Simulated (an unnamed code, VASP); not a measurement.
# GaP: VASP beside the unnamed code

Wanted: the spread between two codes on one cell, functional and k mesh.

Method: plane waves, with VASP 6.6.1 beside it; single point at LDA, in the unnamed code.

## (1) Set-up

It takes space group P6_3mc (No. 186, hexagonal). Conventional cell: a = 3.842 Å, b = 3.842 Å, c = 6.333 Å, α = 90.00°, β = 90.00°, γ = 120.00°. Nearest to Ga lie 4 P at 2.36 to 2.37 Å. Nearest to P lie 4 Ga at 2.36 to 2.37 Å. Farther neighbours are not listed.

Coordinates:

```cif
data_structure
_symmetry_space_group_name_H-M 'P6_3mc'
_symmetry_Int_Tables_number 186
_cell_length_a 3.8417
_cell_length_b 3.8417
_cell_length_c 6.3329
_cell_angle_alpha 90.000
_cell_angle_beta 90.000
_cell_angle_gamma 120.000
_cell_volume 80.94
loop_
_atom_site_label
_atom_site_type_symbol
_atom_site_symmetry_multiplicity
_atom_site_Wyckoff_symbol
_atom_site_fract_x
_atom_site_fract_y
_atom_site_fract_z
_atom_site_occupancy
Ga1 Ga 2 b 0.33333 0.66667 0.00005 1
P1 P 2 b 0.33333 0.66667 0.37395 1
```

## (2) the unnamed code: single point, LDA

The unnamed code runs on its default PAW (the set named soft_2) files.

With cell and atoms fixed, the geometry can't cause a difference; cores, projectors, grids and the points listed under the comparison can.

Contents of input.yaml:

```yaml
crystal:
  lattice:
    - [7.68343776, 0.0, 0.0]
    - [-3.84171888, 6.6540523, 0.0]
    - [0.0, 0.0, 6.33293273]
  atoms:
    - { symbol: Ga, position: [0.166666665, 0.333333335, 5.449e-05] }
    - { symbol: Ga, position: [0.166666665, 0.833333335, 5.449e-05] }
    - { symbol: Ga, position: [0.666666665, 0.333333335, 5.449e-05] }
    - { symbol: Ga, position: [0.666666665, 0.833333335, 5.449e-05] }
    - { symbol: Ga, position: [0.333333335, 0.166666665, 0.50005449] }
    - { symbol: Ga, position: [0.333333335, 0.666666665, 0.50005449] }
    - { symbol: Ga, position: [0.833333335, 0.166666665, 0.50005449] }
    - { symbol: Ga, position: [0.833333335, 0.666666665, 0.50005449] }
    - { symbol: P, position: [0.166666665, 0.333333335, 0.37394551] }
    - { symbol: P, position: [0.166666665, 0.833333335, 0.37394551] }
    - { symbol: P, position: [0.666666665, 0.333333335, 0.37394551] }
    - { symbol: P, position: [0.666666665, 0.833333335, 0.37394551] }
    - { symbol: P, position: [0.333333335, 0.166666665, 0.87394551] }
    - { symbol: P, position: [0.333333335, 0.666666665, 0.87394551] }
    - { symbol: P, position: [0.833333335, 0.166666665, 0.87394551] }
    - { symbol: P, position: [0.833333335, 0.666666665, 0.87394551] }
hamiltonian:
  xc: lda
  pseudopotentials: { kind: paw }
kpoints:
  mp_grid: { grid: [2, 2, 2] }
scf:
  occupations: { method: gaussian, width: 0.05 }
  n_extra_bands: 8
output:
  forces: true
  stress: true
  eigenvalues: true
  write_density: true
  write_potential: true
  elf: true
  volumetric_format: npy
```

Launch:

```console
> dft run input.yaml --threads 4 --pin off --max-ram 9216MiB --backend cpu --events-out ev --progress --plain --runs-dir out
```

Numbers of over 12 decimals in the logs are rounded to 6 here.

The program printed:

```text
scf.n_extra_bands = 8 over 72 filled bands (N_el = 144.0): the run solves 80 bands
Engine: dft, aarch64-unknown-linux-gnu
Pseudopotentials: kind: paw
Pseudopotential: Ga, paw, valence charge 13, recommended cutoff 420 eV (normal), Ga.paw
Pseudopotential: P, paw, valence charge 5, recommended cutoff 420 eV (normal), P.paw
Functional definition: SPW92
  exchange = slater_x
  correlation = pw_c
Crystal: 16 atoms, lattice volume = 323.777 Å³
Basis set: ecut = 420 eV, 6339 PW (Γ)
Bands: 80, of which v1, the nominal top of the filled ones, is band 72 counted from 1 (71 counted from 0)
Symmetry: 48 space group operations
Space group: P63mc (ITA 186), of the structure as read, at distance tolerance 6.9e-5 Å
k-points: 4 of 8
Non-local potential: Ga, projectors of the file, l = 0: 2, l = 1: 2, l = 2: 3, l = 3: 1
Non-local potential: P, projectors of the file, l = 0: 2, l = 1: 2, l = 2: 2
PAW form: soft (Blöchl's): semilocal exchange-correlation on the pseudo side does not see the compensation charge
PAW frozen core: Ga, regenerated for the run's functional, and the local potential with it (the file was generated under x = pbe(κ = 0.804, μ = 0.219515), c = pbe(β = 0.066725))
PAW frozen core: P, regenerated for the run's functional, and the local potential with it (the file was generated under x = pbe(κ = 0.804, μ = 0.219515), c = pbe(β = 0.066725))
PAW one-centre angular grid: Ga, 590 points (default); XC on 64 Gauss nodes
PAW one-centre angular grid: P, 110 points (default); XC on 64 Gauss nodes
Initial density: superposition of atomic densities (neutral atoms: chi_scale 0, normalization atom), corrected by the library's trained network
Initial wavefunctions: pseudopotential atomic-orbital guess
Functional: x = slater, c = lda
SCF iter   1: F=—  HF=-35469.359322 eV  |F-HF|=—  |Δ(HF+E_count)|=         —  Δρ=5.84e-3  dr2=9.03e-2  ethr=1.77e-3  ⟨swp⟩=7.8  Hψ=1384  notcnv=0
preconditioner: auto → Resta (q_TF=auto, 2.384 Å⁻¹)  ε∞=4.7  [insulator: Δε(μ)=1.144 eV  Ē_g=12.953 eV  σ=0.050 eV  W_gap=1.00  n_scr=70 (ndim 8)  ℏωp=24.8 eV  f_vac=0.022  D(μ)=0.00/eV (n_scr^D=0)  ε∞_Penn≈4.7]
SCF iter   2: F=—  HF=-35469.332499 eV  |F-HF|=—  |Δ(HF+E_count)|=   2.68e-2  Δρ=2.83e-3  dr2=2.17e-2  ethr=6.27e-5  ⟨swp⟩=2.0  Hψ=589  notcnv=0  defer=2
SCF iter   3: F=—  HF=-35469.326792 eV  |F-HF|=—  |Δ(HF+E_count)|=   5.71e-3  Δρ=5.92e-4  dr2=6.29e-4  ethr=1.51e-5  ⟨swp⟩=2.0  Hψ=452  notcnv=0  defer=2
SCF iter   4: F=—  HF=-35469.326332 eV  |F-HF|=—  |Δ(HF+E_count)|=   4.60e-4  Δρ=2.23e-4  dr2=1.32e-4  ethr=4.37e-7  ⟨swp⟩=2.0  Hψ=601  notcnv=0  defer=2
SCF iter   5: F=—  HF=-35469.326313 eV  |F-HF|=—  |Δ(HF+E_count)|=   1.94e-5  Δρ=5.82e-5  dr2=1.27e-5  ethr=9.16e-8  ⟨swp⟩=2.2  Hψ=601  notcnv=0  defer=2
SCF iter   6: F=—  HF=-35469.326280 eV  |F-HF|=—  |Δ(HF+E_count)|=   3.31e-5  Δρ=1.01e-5  dr2=4.89e-7  ethr=8.80e-9  ⟨swp⟩=2.2  Hψ=397  notcnv=0  defer=2
SCF iter   7: F=-35469.326280 eV  HF=-35469.326280 eV  |F-HF|=7.79e-9  |Δ(HF+E_count)|=   1.87e-7  Δρ=2.68e-6  dr2=1.76e-8  ethr=6.94e-11  ⟨swp⟩=14.2  Hψ=2422  notcnv=0
SCF 1 converged in 7 iterations: F = -35469.326280 eV  dr2 = 1.76e-8
  greatest PAW one-centre occupation: 0.994 electrons in one spin orbital (limit 2), on the Ga atom at site 7 (counted from 0), in its partial waves of l = 2
SCF converged after 7 iterations
Free energy (F): -35469.326280 eV
Harris-Foulkes:  -35469.326280 eV  (|F-HF|=7.79e-9)
Internal energy: -35469.326280 eV  (E = F + TS)
E sigma→0 (E₀):  -35469.326280 eV
Fermi energy:    7.555391 eV
--- Per-component energies (eV) ---
  E_band       = -514.107289
  E_kinetic    = 1495.101999
  E_local      = -17669.085683  (includes V_loc(G=0)·N_el)
  E_nonlocal   = 3697.200731
  E_hartree    = 8150.881762
  E_xc         = -1040.800384
  E_vxc        = -957.177589  (∫ρ·V_xc dr)
  E_paw        = -19625.645017  (= ΣΔE_a)
  E_vpaw       = -3381.906625  (= ΣTr[D̂ρ^β])
  E_aug_tail   = -0.000905  (compensation charges beyond the density's cutoff)
  E_ewald      = -10491.745435
  E_core_change = 14.766651  (= ΣΔE_core)
  E_smearing   = -0.000000  (= −TS)
  E_closure    = -0.000000  (closes the sum)
  Σ components = -35469.326280   (vs F -35469.326280, Δ=0.00e0)
--- Forces (eV/Å), atoms counted from 1 ---
  atom   1  Ga    -0.00000000    -0.00000000    -0.00158030
  atom   2  Ga     0.00000000    -0.00000000    -0.00158030
  atom   3  Ga    -0.00000000    -0.00000000    -0.00158030
  atom   4  Ga     0.00000000    -0.00000000    -0.00158030
  atom   5  Ga     0.00000000     0.00000000    -0.00158030
  atom   6  Ga     0.00000000     0.00000000    -0.00158030
  atom   7  Ga     0.00000000     0.00000000    -0.00158030
  atom   8  Ga     0.00000000     0.00000000    -0.00158030
  atom   9  P      0.00000000    -0.00000000     0.00158669
  atom  10  P      0.00000000    -0.00000000     0.00158669
  atom  11  P      0.00000000    -0.00000000     0.00158669
  atom  12  P      0.00000000    -0.00000000     0.00158669
  atom  13  P      0.00000000     0.00000000     0.00158669
  atom  14  P     -0.00000000     0.00000000     0.00158669
  atom  15  P     -0.00000000     0.00000000     0.00158669
  atom  16  P     -0.00000000     0.00000000     0.00158669
  max |Σ_I F_I| component: 5.11e-5 eV/Å
--- Stress (GPa, compression-positive) ---
       -2.206630       0.000000       0.000000
        0.000000      -2.206630      -0.000000
       -0.000000       0.000000      -3.339478
  P = ⅓ Tr σ = -2.5842 GPa (-25.842 kbar)
--- Band table (eV) ---
  k-point 0: bands = [... 68 lower, 5.7419, 6.7758, 6.9679, 6.9679, 8.1414, 8.3171, 8.3171, 8.3171, ... 4 higher]
  k-point 1: bands = [... 68 lower, 6.2534, 6.2534, 6.2534, 6.2534, 8.4771, 8.4771, 8.4771, 8.4771, ... 4 higher]
  k-point 2: bands = [... 68 lower, 5.8931, 5.8931, 6.2846, 6.2846, 8.8145, 8.8145, 9.5243, 9.5243, ... 4 higher]
  k-point 3: bands = [... 68 lower, 5.4216, 5.4216, 5.4216, 5.4216, 9.2484, 9.2484, 9.2484, 9.2484, ... 4 higher]
```

It took 2.9 s on 4 threads of Arm Neoverse V1, shared host; peak memory 0.78 GiB; 8.9 s of CPU time.

Reading the cycles: dr2 is the Hartree energy of the density residual (eV), the measure of convergence; HF is the Harris–Foulkes estimate of the energy, which meets the free energy F at convergence.

The run ends at a pressure of -2.58 GPa, with forces up to 0.0016 eV/Å.

## (3) VASP: single point, LDA

The same cell, functional (in two slightly different forms), mesh and smearing now go to VASP, with its own data sets and cutoff.

Lines of VASP's logs that name or quote its potential files are left out.

Contents of INCAR:

```
SYSTEM = GaP
PREC = Accurate
ENCUT = 400
EDIFF = 1E-06
NELM = 100
ISMEAR = 0
SIGMA = 0.05
LREAL = .FALSE.
ALGO = Normal
GGA = CA
NBANDS = 89
LWAVE = .FALSE.
LCHARG = .FALSE.
NCORE = 8
ICORELEVEL = 1
```

Contents of POSCAR:

```
GaP
1.0
    7.6834377600      0.0000000000      0.0000000000
   -3.8417188800      6.6540523000      0.0000000000
    0.0000000000      0.0000000000      6.3329327300
Ga Ga P
1 7 8
Direct
    0.1666666650      0.3333333350      0.0000544900
    0.1666666650      0.8333333350      0.0000544900
    0.6666666650      0.3333333350      0.0000544900
    0.6666666650      0.8333333350      0.0000544900
    0.3333333350      0.1666666650      0.5000544900
    0.3333333350      0.6666666650      0.5000544900
    0.8333333350      0.1666666650      0.5000544900
    0.8333333350      0.6666666650      0.5000544900
    0.1666666650      0.3333333350      0.3739455100
    0.1666666650      0.8333333350      0.3739455100
    0.6666666650      0.3333333350      0.3739455100
    0.6666666650      0.8333333350      0.3739455100
    0.3333333350      0.1666666650      0.8739455100
    0.3333333350      0.6666666650      0.8739455100
    0.8333333350      0.1666666650      0.8739455100
    0.8333333350      0.6666666650      0.8739455100
```

Contents of KPOINTS:

```
Automatic mesh
0
Gamma
2 2 2
0 0 0
```

Potentials, in the order of the species: Ga_d, Ga_d and P (PBE family, release 64).

Launch:

```console
> mpirun -np 8 vasp_std
```

The program printed:

```text
[banner, memory and clock lines left out]
running    8 mpi-ranks, on    1 nodes
 distrk:  each k-point on    8 cores,    1 groups
 distr:  one band on    8 cores,    1 groups

 POSCAR found type information on POSCAR GaGaP
 POSCAR found :  3 types and      16 ions
|                                                                             |
|           W    W    AA    RRRRR   N    N  II  N    N   GGGG   !!!           |
|           W    W   A  A   R    R  NN   N  II  NN   N  G    G  !!!           |
|           W    W  A    A  R    R  N N  N  II  N N  N  G       !!!           |
|           W WW W  AAAAAA  RRRRR   N  N N  II  N  N N  G  GGG   !            |
|           WW  WW  A    A  R   R   N   NN  II  N   NN  G    G                |
|           W    W  A    A  R    R  N    N  II  N    N   GGGG   !!!           |
|                                                                             |
|     For optimal performance we recommend to set                             |
|       NCORE = 2 up to number-of-cores-per-socket                            |
|     NCORE specifies how many cores store one orbital (NPAR=cpu/NCORE).      |
|     This setting can greatly improve the performance of VASP for DFT.       |
|     The default, NCORE=1 might be grossly inefficient on modern             |
|     multi-core architectures or massively parallel machines. Do your        |
|     Unfortunately you need to use the default for GW and RPA                |
|     calculations (for HF NCORE is supported but not extensively tested      |
|     yet).                                                                   |
|                                                                             |

|                                                                             |
|               ----> ADVICE to this user running VASP <----                  |
|                                                                             |
|     You enforced a specific xc type in the INCAR file but a different       |
|     [... a line on the potential file left out ...]
|     I HOPE YOU KNOW WHAT YOU ARE DOING!                                     |
|                                                                             |

 LDA part: xc-table for (Slater(with rela. corr.)+CA(PZ))
 , standard interpolation
 POSCAR, INCAR and KPOINTS ok, starting setup
 FFT: planning ... GRIDC
 FFT: planning ... GRID_SOFT
 FFT: planning ... GRID
 WAVECAR not read
 entering main loop
       N       E                     dE             d eps       ncg     rms          rms(c)
DAV:   1     0.141065815241E+04    0.14107E+04   -0.52505E+04   776   0.206E+03
DAV:   2     0.202387415860E+03   -0.12083E+04   -0.11529E+04   768   0.608E+02
DAV:   3    -0.609804601255E+02   -0.26337E+03   -0.24873E+03   856   0.194E+02
DAV:   4    -0.843190005227E+02   -0.23339E+02   -0.22907E+02   868   0.570E+01
DAV:   5    -0.859257530306E+02   -0.16068E+01   -0.16017E+01  1048   0.150E+01    0.101E+01
DAV:   6    -0.835759159967E+02    0.23498E+01   -0.46363E+00  1063   0.177E+01    0.590E+00
DAV:   7    -0.832336713190E+02    0.34224E+00   -0.19163E+00   854   0.415E+00    0.228E+00
DAV:   8    -0.832087637282E+02    0.24908E-01   -0.33907E-01   830   0.452E+00    0.584E-01
DAV:   9    -0.832069794762E+02    0.17843E-02   -0.52104E-02   920   0.244E+00    0.160E-01
DAV:  10    -0.832077660986E+02   -0.78662E-03   -0.12212E-02   950   0.111E+00    0.897E-02
DAV:  11    -0.832079092651E+02   -0.14317E-03   -0.16888E-03   903   0.350E-01    0.559E-02
DAV:  12    -0.832079711749E+02   -0.61910E-04   -0.46299E-04   928   0.239E-01    0.208E-02
DAV:  13    -0.832079650985E+02    0.60765E-05   -0.11158E-04   836   0.152E-01    0.929E-03
DAV:  14    -0.832079693562E+02   -0.42577E-05   -0.46478E-05   960   0.305E-02    0.904E-03
DAV:  15    -0.832079698576E+02   -0.50148E-06   -0.15714E-06   534   0.272E-02
   1 F= -.83207970E+02 E0= -.83207970E+02  d E =-.472285E-12
```

(Part 1 of 2 ends here.)

[Lines on the potential files, build, host, timing and source positions are cut from VASP's logs without a mark.]

[Logs are printed without paths, hosts, clocks, repeated set-up lines and the standing remarks that a program may print on its own settings, such as how far it seeks lower states.]

[Hosts, paths, dates, database ids (printed as entryN), source tags and the programs' standing remarks are cut or masked in the printed files.]
